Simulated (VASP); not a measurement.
# Gap, carriers and strain in HfO2, part 5 of 8

Wanted: where the band edges of HfO2 lie, how heavy the carriers are and how strain moves the gap. The start is a cell from a database of measured crystal structures.

VASP 6.6.1, plane waves and PAW; the level of theory is named at each step.

So far, least gap on mesh and path (eV): step 3 (bands on a dense mesh, LDA) 3.52; step 5 (bands with spin-orbit coupling, LDA, spin-orbit coupling) 3.51.

## 7. Dielectric tensor, Born charges and zone-centre modes (continued)

Level of this step: LDA; plane waves and PAW (Hf_pv, O) (VASP).

From OUTCAR (step 7):

```text
   k-points           NKPTS =    104   k-points in BZ     NKDIM =    104   number of bands    NBANDS=     17

   NELECT =      22.0000    total number of electrons

  Total       -4.0316620     -4.0316620     -4.0316620      0.0000000      0.0000000      0.0000000
  in kB     -193.0713238   -193.0713238   -193.0713238      0.0000000      0.0000000      0.0000000
  external PRESSURE =    -193.0713238 kB  Pullay stress =       0.0000000 kB

 POSITION                                       TOTAL-FORCE (eV/Angst)
 -----------------------------------------------------------------------------------
      0.00000      0.00000      0.00000         0.000000      0.000000     -0.000000
      1.27875      1.27875      1.27875         0.000000     -0.000000      0.000000
      3.83625      3.83625      3.83625        -0.000000      0.000000     -0.000000
 -----------------------------------------------------------------------------------
    total drift:                                0.000000      0.000000      0.000000

 MACROSCOPIC STATIC DIELECTRIC TENSOR (including local field effects in DFT)
 ------------------------------------------------------
           5.391145    -0.000000    -0.000000
          -0.000000     5.391145    -0.000000
          -0.000000     0.000000     5.391145
 ------------------------------------------------------

 PIEZOELECTRIC TENSOR (including local field effects)  for field in x, y, z        (C/m^2)
          XX          YY          ZZ          XY          YZ          ZX
  --------------------------------------------------------------------------------
  x     0.00000     0.00000     0.00000     0.00000     0.00000     0.00000
  y     0.00000     0.00000     0.00000     0.00000     0.00000     0.00000
  z     0.00000     0.00000     0.00000     0.00000     0.00000     0.00000

 BORN EFFECTIVE CHARGES (including local field effects) (in |e|, cummulative output)
 ---------------------------------------------------------------------------------
 ion    1
    1     5.52857     0.00000     0.00000
    2     0.00000     5.52857     0.00000
    3     0.00000     0.00000     5.52857
 ion    2
    1    -2.76428     0.00000     0.00000
    2     0.00000    -2.76428     0.00000
    3     0.00000     0.00000    -2.76428
 ion    3
    1    -2.76428     0.00000     0.00000
    2     0.00000    -2.76428     0.00000
    3     0.00000     0.00000    -2.76428

 Eigenvectors and eigenvalues of the dynamical matrix
 ----------------------------------------------------

   1 f  =   16.042611 THz   100.798695 2PiTHz  535.123889 cm-1    66.346877 meV
             X         Y         Z           dx          dy          dz
      0.000000  0.000000  0.000000    -0.000000    0.000000    0.000000
      1.278750  1.278750  1.278750     0.223910    0.670719    0.000000
      3.836250  3.836250  3.836250    -0.223910   -0.670719   -0.000000

   2 f  =   16.042611 THz   100.798695 2PiTHz  535.123889 cm-1    66.346877 meV
             X         Y         Z           dx          dy          dz
      0.000000  0.000000  0.000000     0.000000   -0.000000    0.000000
      1.278750  1.278750  1.278750     0.670719   -0.223910   -0.000000
      3.836250  3.836250  3.836250    -0.670719    0.223910   -0.000000

   3 f  =   16.042611 THz   100.798695 2PiTHz  535.123889 cm-1    66.346877 meV
             X         Y         Z           dx          dy          dz
      0.000000  0.000000  0.000000    -0.000000   -0.000000    0.000000
      1.278750  1.278750  1.278750    -0.000000   -0.000000    0.707107
      3.836250  3.836250  3.836250     0.000000    0.000000   -0.707107

   4 f  =    5.063825 THz    31.816950 2PiTHz  168.911019 cm-1    20.942288 meV
             X         Y         Z           dx          dy          dz
      0.000000  0.000000  0.000000     0.073449   -0.383702   -0.000239
      1.278750  1.278750  1.278750    -0.122377    0.639306    0.000398
      3.836250  3.836250  3.836250    -0.122377    0.639306    0.000398

   5 f  =    5.063825 THz    31.816950 2PiTHz  168.911019 cm-1    20.942288 meV
             X         Y         Z           dx          dy          dz
      0.000000  0.000000  0.000000    -0.004944   -0.001190    0.390635
      1.278750  1.278750  1.278750     0.008238    0.001983   -0.650859
      3.836250  3.836250  3.836250     0.008238    0.001983   -0.650859

   6 f  =    5.063825 THz    31.816950 2PiTHz  168.911019 cm-1    20.942288 meV
             X         Y         Z           dx          dy          dz
      0.000000  0.000000  0.000000     0.383670    0.073440    0.005080
      1.278750  1.278750  1.278750    -0.639253   -0.122362   -0.008464
      3.836250  3.836250  3.836250    -0.639253   -0.122362   -0.008464

   7 f/i=    0.004197 THz     0.026370 2PiTHz    0.139993 cm-1     0.017357 meV
             X         Y         Z           dx          dy          dz
      0.000000  0.000000  0.000000    -0.004785    0.000666    0.920519
      1.278750  1.278750  1.278750    -0.001436    0.000200    0.276241
      3.836250  3.836250  3.836250    -0.001436    0.000200    0.276241

   8 f/i=    0.004197 THz     0.026370 2PiTHz    0.139993 cm-1     0.017357 meV
             X         Y         Z           dx          dy          dz
      0.000000  0.000000  0.000000    -0.908158    0.150349   -0.004830
      1.278750  1.278750  1.278750    -0.272531    0.045119   -0.001449
      3.836250  3.836250  3.836250    -0.272531    0.045119   -0.001449

   9 f/i=    0.004197 THz     0.026370 2PiTHz    0.139993 cm-1     0.017357 meV
             X         Y         Z           dx          dy          dz
      0.000000  0.000000  0.000000     0.150350    0.908170    0.000125
      1.278750  1.278750  1.278750     0.045119    0.272535    0.000037
      3.836250  3.836250  3.836250     0.045119    0.272535    0.000037

 MACROSCOPIC STATIC DIELECTRIC TENSOR IONIC CONTRIBUTION
 ------------------------------------------------------
          57.928775     0.000000    -0.000000
           0.000000    57.928775     0.000000
          -0.000000     0.000000    57.928775
 ------------------------------------------------------

 ELASTIC MODULI CONTR FROM IONIC RELAXATION (kBar)
 Direction    XX          YY          ZZ          XY          YZ          ZX
 --------------------------------------------------------------------------------
 XX          -0.0000     -0.0000     -0.0000     -0.0000     -0.0000     -0.0000
 YY          -0.0000     -0.0000     -0.0000     -0.0000     -0.0000      0.0000
 ZZ          -0.0000     -0.0000     -0.0000     -0.0000     -0.0000     -0.0000
 XY          -0.0000     -0.0000     -0.0000   -115.1154     -0.0000      0.0000
 YZ          -0.0000     -0.0000     -0.0000     -0.0000   -115.1154     -0.0000
 ZX          -0.0000      0.0000     -0.0000      0.0000     -0.0000   -115.1154
 --------------------------------------------------------------------------------

 PIEZOELECTRIC TENSOR IONIC CONTR  for field in x, y, z        (C/m^2)
          XX          YY          ZZ          XY          YZ          ZX
  --------------------------------------------------------------------------------
  x    -0.00000    -0.00000    -0.00000    -0.00000    -0.00000     0.00000
  y     0.00000     0.00000     0.00000     0.00000     0.00000     0.00000
  z    -0.00000     0.00000    -0.00000    -0.00000     0.00000    -0.00000

[... 7 parts as in an earlier step ...]

[... 3 further parts left out ...]
```

Energies printed during the response cycles are not total energies of the cell.

This step gave:

```yaml
bands: 17
irreducible_k_points: 104
pressure_of_the_cell: -19.31 GPa
largest_force_of_the_cell: 0 eV/Å
fermi_energy: 3.952 eV
```

Electronic dielectric tensor with local fields:

```
5.39 0.00 0.00
0.00 5.39 0.00
0.00 0.00 5.39
```

Ionic part of the static dielectric tensor:

```
57.93  0.00  0.00
 0.00 57.93  0.00
 0.00  0.00 57.93
```

Born effective charge (e), principal values of the symmetric part by kind of site:

| atom | atoms with these values | low | middle | high | mean |
| --- | --- | --- | --- | --- | --- |
| Hf1 | 1 | 5.53 | 5.53 | 5.53 | 5.53 |
| O2 | 2 | -2.76 | -2.76 | -2.76 | -2.76 |

In full for Hf1:

```
5.53 0.00 0.00
0.00 5.53 0.00
0.00 0.00 5.53
```

Infrared lines, with heights relative to the strongest:

| position (cm⁻¹) | lines merged | squared mode dipole, relative |
| --- | --- | --- |
| 169 | 3 | 100 |
| 535 | 3 | 0.0 |

Transverse limit, no LO-TO splitting. The modes at Γ (shares of kinetic energy by element, %):

| mode | frequency (cm⁻¹) | symmetry | IR | Hf % | O % |
| --- | --- | --- | --- | --- | --- |
| 1 | -0.1 | acoustic | 7.9e-7 | 85 | 15 |
| 2 | -0.1 | acoustic | 7.9e-7 | 85 | 15 |
| 3 | -0.1 | acoustic | 7.9e-7 | 85 | 15 |
| 4 | 168.9 | T1u | 1.1 | 15 | 85 |
| 5 | 168.9 | T1u | 1.1 | 15 | 85 |
| 6 | 168.9 | T1u | 1.1 | 15 | 85 |
| 7 | 535.1 | T2g | 0 | 0 | 100 |
| 8 | 535.1 | T2g | 0 | 0 | 100 |
| 9 | 535.1 | T2g | 0 | 0 | 100 |

Displacements in mode 5 (168.9 cm⁻¹), the largest set to 1:
```
Hf1  0.00  0.00  0.18
O2   0.01  0.00 -1.00
O3   0.01  0.00 -1.00
```

Displacements in mode 7 (535.1 cm⁻¹), the largest set to 1:
```
Hf1  0.00  0.00  0.00
O2   0.00  0.00  1.00
O3   0.00  0.00 -1.00
```

## 8. Bands on the mesh of the strain series

The unstrained gap is taken on the mesh of the strained cells, so that mesh errors cancel.

Input file INCAR:

```
SYSTEM = HfO2
PREC = Accurate
ENCUT = 520
EDIFF = 1E-06
NELM = 100
ISMEAR = 0
SIGMA = 0.02
LREAL = .FALSE.
ALGO = Normal
GGA = CA
NBANDS = 24
LORBIT = 11
LWAVE = .FALSE.
LCHARG = .FALSE.
KPAR = 4
ISIF = 2
```

Input file POSCAR:

```
HfO2
1.0
    0.0000000000      2.5575000000      2.5575000000
    2.5575000000      0.0000000000      2.5575000000
    2.5575000000      2.5575000000      0.0000000000
Hf O
1 2
Direct
    0.0000000000      0.0000000000      0.0000000000
    0.2500000000      0.2500000000      0.2500000000
    0.7500000000      0.7500000000      0.7500000000
```

Input file KPOINTS:

```
Automatic mesh
0
Gamma
10 10 10
0 0 0
```

Input file KPOINTS_OPT:

```
Line mode
16
Line-mode
Reciprocal
  0.00000000   0.00000000   0.00000000 GAMMA
  0.50000000   0.00000000   0.50000000 X

  0.50000000   0.00000000   0.50000000 X
  0.50000000   0.25000000   0.75000000 W

  0.50000000   0.25000000   0.75000000 W
  0.37500000   0.37500000   0.75000000 K

  0.37500000   0.37500000   0.75000000 K
  0.00000000   0.00000000   0.00000000 GAMMA

  0.00000000   0.00000000   0.00000000 GAMMA
  0.50000000   0.50000000   0.50000000 L

  0.50000000   0.50000000   0.50000000 L
  0.62500000   0.25000000   0.62500000 U

  0.62500000   0.25000000   0.62500000 U
  0.50000000   0.25000000   0.75000000 W

  0.50000000   0.25000000   0.75000000 W
  0.50000000   0.50000000   0.50000000 L

  0.50000000   0.50000000   0.50000000 L
  0.37500000   0.37500000   0.75000000 K

  0.62500000   0.25000000   0.62500000 U
  0.50000000   0.00000000   0.50000000 X
```

PAW data sets: Hf_pv and O (LDA family, release 64).

Run with:

```
$ mpirun -np 4 vasp_std
```

Log:

```text
[... set-up lines as in an earlier step ...]
 entering main loop
       N       E                     dE             d eps       ncg     rms          rms(c)
DAV:   1     0.802365511032E+02    0.80237E+02   -0.11791E+04  2256   0.903E+02
DAV:   2    -0.351130339641E+02   -0.11535E+03   -0.11097E+03  2808   0.241E+02
DAV:   3    -0.386021175465E+02   -0.34891E+01   -0.34787E+01  2736   0.346E+01
DAV:   4    -0.386146352037E+02   -0.12518E-01   -0.12517E-01  2536   0.237E+00
DAV:   5    -0.386146943871E+02   -0.59183E-04   -0.59183E-04  2736   0.146E-01    0.468E+01
DAV:   6    -0.331776553445E+02    0.54370E+01   -0.15195E+01  2384   0.236E+01    0.410E+01
DAV:   7    -0.329948810648E+02    0.18277E+00   -0.64715E-01  2536   0.504E+00    0.291E+01
DAV:   8    -0.329457071829E+02    0.49174E-01   -0.37620E-01  2432   0.419E+00    0.109E+01
DAV:   9    -0.329108490451E+02    0.34858E-01   -0.71484E-02  2368   0.187E+00    0.340E+00
DAV:  10    -0.329105608404E+02    0.28820E-03   -0.17988E-03  2792   0.259E-01    0.595E-01
DAV:  11    -0.329105205309E+02    0.40309E-04   -0.16810E-04  2360   0.921E-02    0.183E-01
DAV:  12    -0.329105189914E+02    0.15395E-05   -0.54001E-06  2752   0.148E-02    0.266E-02
DAV:  13    -0.329105190844E+02   -0.93000E-07   -0.15948E-07  1376   0.266E-03
   1 F= -.32910519E+02 E0= -.32910519E+02  d E =-.518058E-19
 Start KPOINTS_OPT (optional k-point list driver)
k-point batch [1-47\160]
       N       E                     dE             ncg
DAV:   1    -0.369397042433E+04   -0.39212E+05     2264
DAV:   2    -0.895148219018E+04   -0.52575E+04     2840
DAV:   3    -0.913004955287E+04   -0.17857E+03     2504
DAV:   4    -0.913075644921E+04   -0.70690E+00     2688
DAV:   5    -0.913076001824E+04   -0.35690E-02     2592
DAV:   6    -0.913076004672E+04   -0.28481E-04     2640
DAV:   7    -0.913076004698E+04   -0.25787E-06     1920
[...]
k-point batch [142-160\160]
       N       E                     dE             ncg
DAV:   1     0.211023803695E+05   -0.18903E+05      912
DAV:   2     0.189385681027E+05   -0.21638E+04     1168
DAV:   3     0.188670692680E+05   -0.71499E+02     1048
DAV:   4     0.188667967071E+05   -0.27256E+00     1032
DAV:   5     0.188667953480E+05   -0.13590E-02     1104
DAV:   6     0.188667953374E+05   -0.10621E-04     1024
DAV:   7     0.188667953373E+05   -0.94464E-07      816
```

Wall time 11 s (4 MPI ranks of Intel Xeon 6975P-C (Granite Rapids), shared host); peak memory 0.7 GiB; 40 s of CPU time.

OUTCAR, selected parts (step 8):

```text
   k-points           NKPTS =     47   k-points in BZ     NKDIM =     47   number of bands    NBANDS=     24

   NELECT =      22.0000    total number of electrons

 E-fermi :   3.9401

 k-point     2 :       0.1000    0.0000    0.0000
  band No.  band energies     occupation
    ...
      7      -1.3267      2.00000
      8      -1.1564      2.00000
      9       2.9145      2.00000
     10       3.0319      2.00000
     11       3.0319      2.00000
     12       7.6391      0.00000
     13       7.6391      0.00000
     14       9.7164      0.00000
     15      13.3941      0.00000
     16      13.6885      0.00000
    ...

  Total       -4.0317873     -4.0317873     -4.0317873     -0.0000000     -0.0000000      0.0000000
  in kB     -193.0773233   -193.0773233   -193.0773233     -0.0000000     -0.0000000      0.0000000
  external PRESSURE =    -193.0773233 kB  Pullay stress =       0.0000000 kB

 POSITION                                       TOTAL-FORCE (eV/Angst)
 -----------------------------------------------------------------------------------
      0.00000      0.00000      0.00000        -0.000000     -0.000000     -0.000000
      1.27875      1.27875      1.27875         0.000000      0.000000      0.000000
      3.83625      3.83625      3.83625         0.000000     -0.000000     -0.000000
 -----------------------------------------------------------------------------------
    total drift:                                0.000000      0.000000      0.000000

  FREE ENERGIE OF THE ION-ELECTRON SYSTEM (eV)
  ---------------------------------------------------
  free  energy   TOTEN  =       -32.9105190844 eV

  energy  without entropy=      -32.9105190844  energy(sigma->0) =      -32.91051908

[... 10 parts as in an earlier step ...]

[... 6 further parts left out ...]
```

This step gave:

| Property | Result |
| --- | --- |
| SCF cycles | 13 |
| bands | 24 |
| irreducible k-points | 47 |
| free energy (TOTEN) | -32.91 eV |
| Fermi energy | 3.940 eV |
| pressure | -19.31 GPa |
| least gap on mesh and path | 3.524 eV |
| least direct gap on mesh and path | 3.524 eV |
| valence top at k | 0.5, 0, 0.5 |

Electronic bands along the path, in eV, zero at the valence-band top; v1 is the highest filled band, c1 the lowest empty one:

| point | v4 | v3 | v2 | v1 | c1 | c2 | c3 | c4 |
| --- | --- | --- | --- | --- | --- | --- | --- | --- |
| Γ | -5.25 | -0.60 | -0.60 | -0.60 | 3.62 | 3.62 | 5.48 | 10.04 |
| 0.47 of the way | -3.76 | -3.26 | -0.64 | -0.64 | 4.23 | 4.24 | 7.63 | 8.58 |
| X | -3.42 | -1.51 | -1.51 | 0.00 | 3.52 | 5.19 | 6.35 | 7.85 |
| 0.53 of the way | -3.14 | -1.86 | -1.44 | -0.11 | 4.00 | 5.11 | 6.46 | 7.36 |
| W | -2.52 | -2.52 | -1.37 | -0.20 | 4.56 | 4.85 | 6.79 | 6.79 |
| 0.53 of the way | -2.97 | -2.26 | -1.32 | -0.29 | 4.25 | 5.03 | 6.64 | 7.11 |
| K | -3.31 | -2.20 | -1.29 | -0.33 | 4.06 | 5.12 | 6.63 | 7.24 |
| 0.53 of the way | -3.36 | -2.65 | -2.11 | -0.57 | 4.10 | 4.69 | 6.91 | 8.26 |
| Γ | -5.25 | -0.60 | -0.60 | -0.60 | 3.62 | 3.62 | 5.48 | 10.04 |
| 0.47 of the way | -4.03 | -1.84 | -1.34 | -1.34 | 4.29 | 4.29 | 6.74 | 8.80 |
| L | -3.03 | -2.70 | -1.81 | -1.81 | 4.33 | 4.33 | 6.69 | 8.71 |
| 0.53 of the way | -3.79 | -2.12 | -1.56 | -1.21 | 4.25 | 4.75 | 6.70 | 7.86 |
| U | -3.31 | -2.20 | -1.29 | -0.33 | 4.06 | 5.12 | 6.63 | 7.24 |
| 0.47 of the way | -2.97 | -2.26 | -1.32 | -0.29 | 4.25 | 5.03 | 6.64 | 7.11 |
| W | -2.52 | -2.52 | -1.37 | -0.20 | 4.56 | 4.85 | 6.79 | 6.79 |
| 0.47 of the way | -3.40 | -2.23 | -1.23 | -1.21 | 4.35 | 4.74 | 6.71 | 7.68 |
| L | -3.03 | -2.70 | -1.81 | -1.81 | 4.33 | 4.33 | 6.69 | 8.71 |
| 0.53 of the way | -3.79 | -2.12 | -1.56 | -1.21 | 4.25 | 4.75 | 6.70 | 7.86 |
| K | -3.31 | -2.20 | -1.29 | -0.33 | 4.06 | 5.12 | 6.63 | 7.24 |
| jump to U | -3.31 | -2.20 | -1.29 | -0.33 | 4.06 | 5.12 | 6.63 | 7.24 |
| 0.47 of the way | -3.39 | -1.72 | -1.44 | -0.08 | 3.76 | 5.17 | 6.41 | 7.57 |
| X | -3.42 | -1.51 | -1.51 | 0.00 | 3.52 | 5.19 | 6.35 | 7.85 |

Of the projections kept (Hf, O), the largest for each band there; the rest of the weight can lie on other orbitals:

| point | v4 | v3 | v2 | v1 | c1 | c2 | c3 | c4 |
| --- | --- | --- | --- | --- | --- | --- | --- | --- |
| Γ | O 0.64 | O 0.95 | O 0.95 | O 0.95 | Hf 1.00 | Hf 1.00 | O 0.52 | Hf 0.69 |
| X | O 0.77 | O 0.75 | O 0.75 | O 1.00 | Hf 0.83 | Hf 1.00 | Hf 0.86 | Hf 0.80 |
| W | O 0.77 | O 0.77 | O 0.74 | O 1.00 | Hf 0.72 | Hf 0.97 | Hf 0.86 | Hf 0.86 |
| K | O 0.76 | O 0.73 | O 0.79 | O 0.97 | Hf 0.80 | Hf 0.94 | Hf 0.85 | Hf 0.84 |
| Γ | O 0.64 | O 0.95 | O 0.95 | O 0.95 | Hf 1.00 | Hf 1.00 | O 0.52 | Hf 0.69 |
| L | O 0.80 | O 0.85 | O 0.86 | O 0.86 | Hf 0.97 | Hf 0.97 | Hf 0.90 | O 0.76 |

The value for the least gap on mesh and path stays at 3.52 eV, as in step 3 (changed since: k-mesh 10×10×10 and points per path segment 16).

(Part 5 of 8 ends here.)

[Lines on the potential files, build, host, timing and source positions are cut from VASP's logs without a mark.]

[Logs are printed without paths, hosts, clocks, repeated set-up lines and the standing remarks that a program may print on its own settings, such as how far it seeks lower states.]

[Hosts, paths, dates, database ids (printed as entryN), source tags and the programs' standing remarks are cut or masked in the printed files.]

[In band tables of VASP the shares of atoms and orbitals are scaled to a sum of 1 inside the atoms' spheres.]
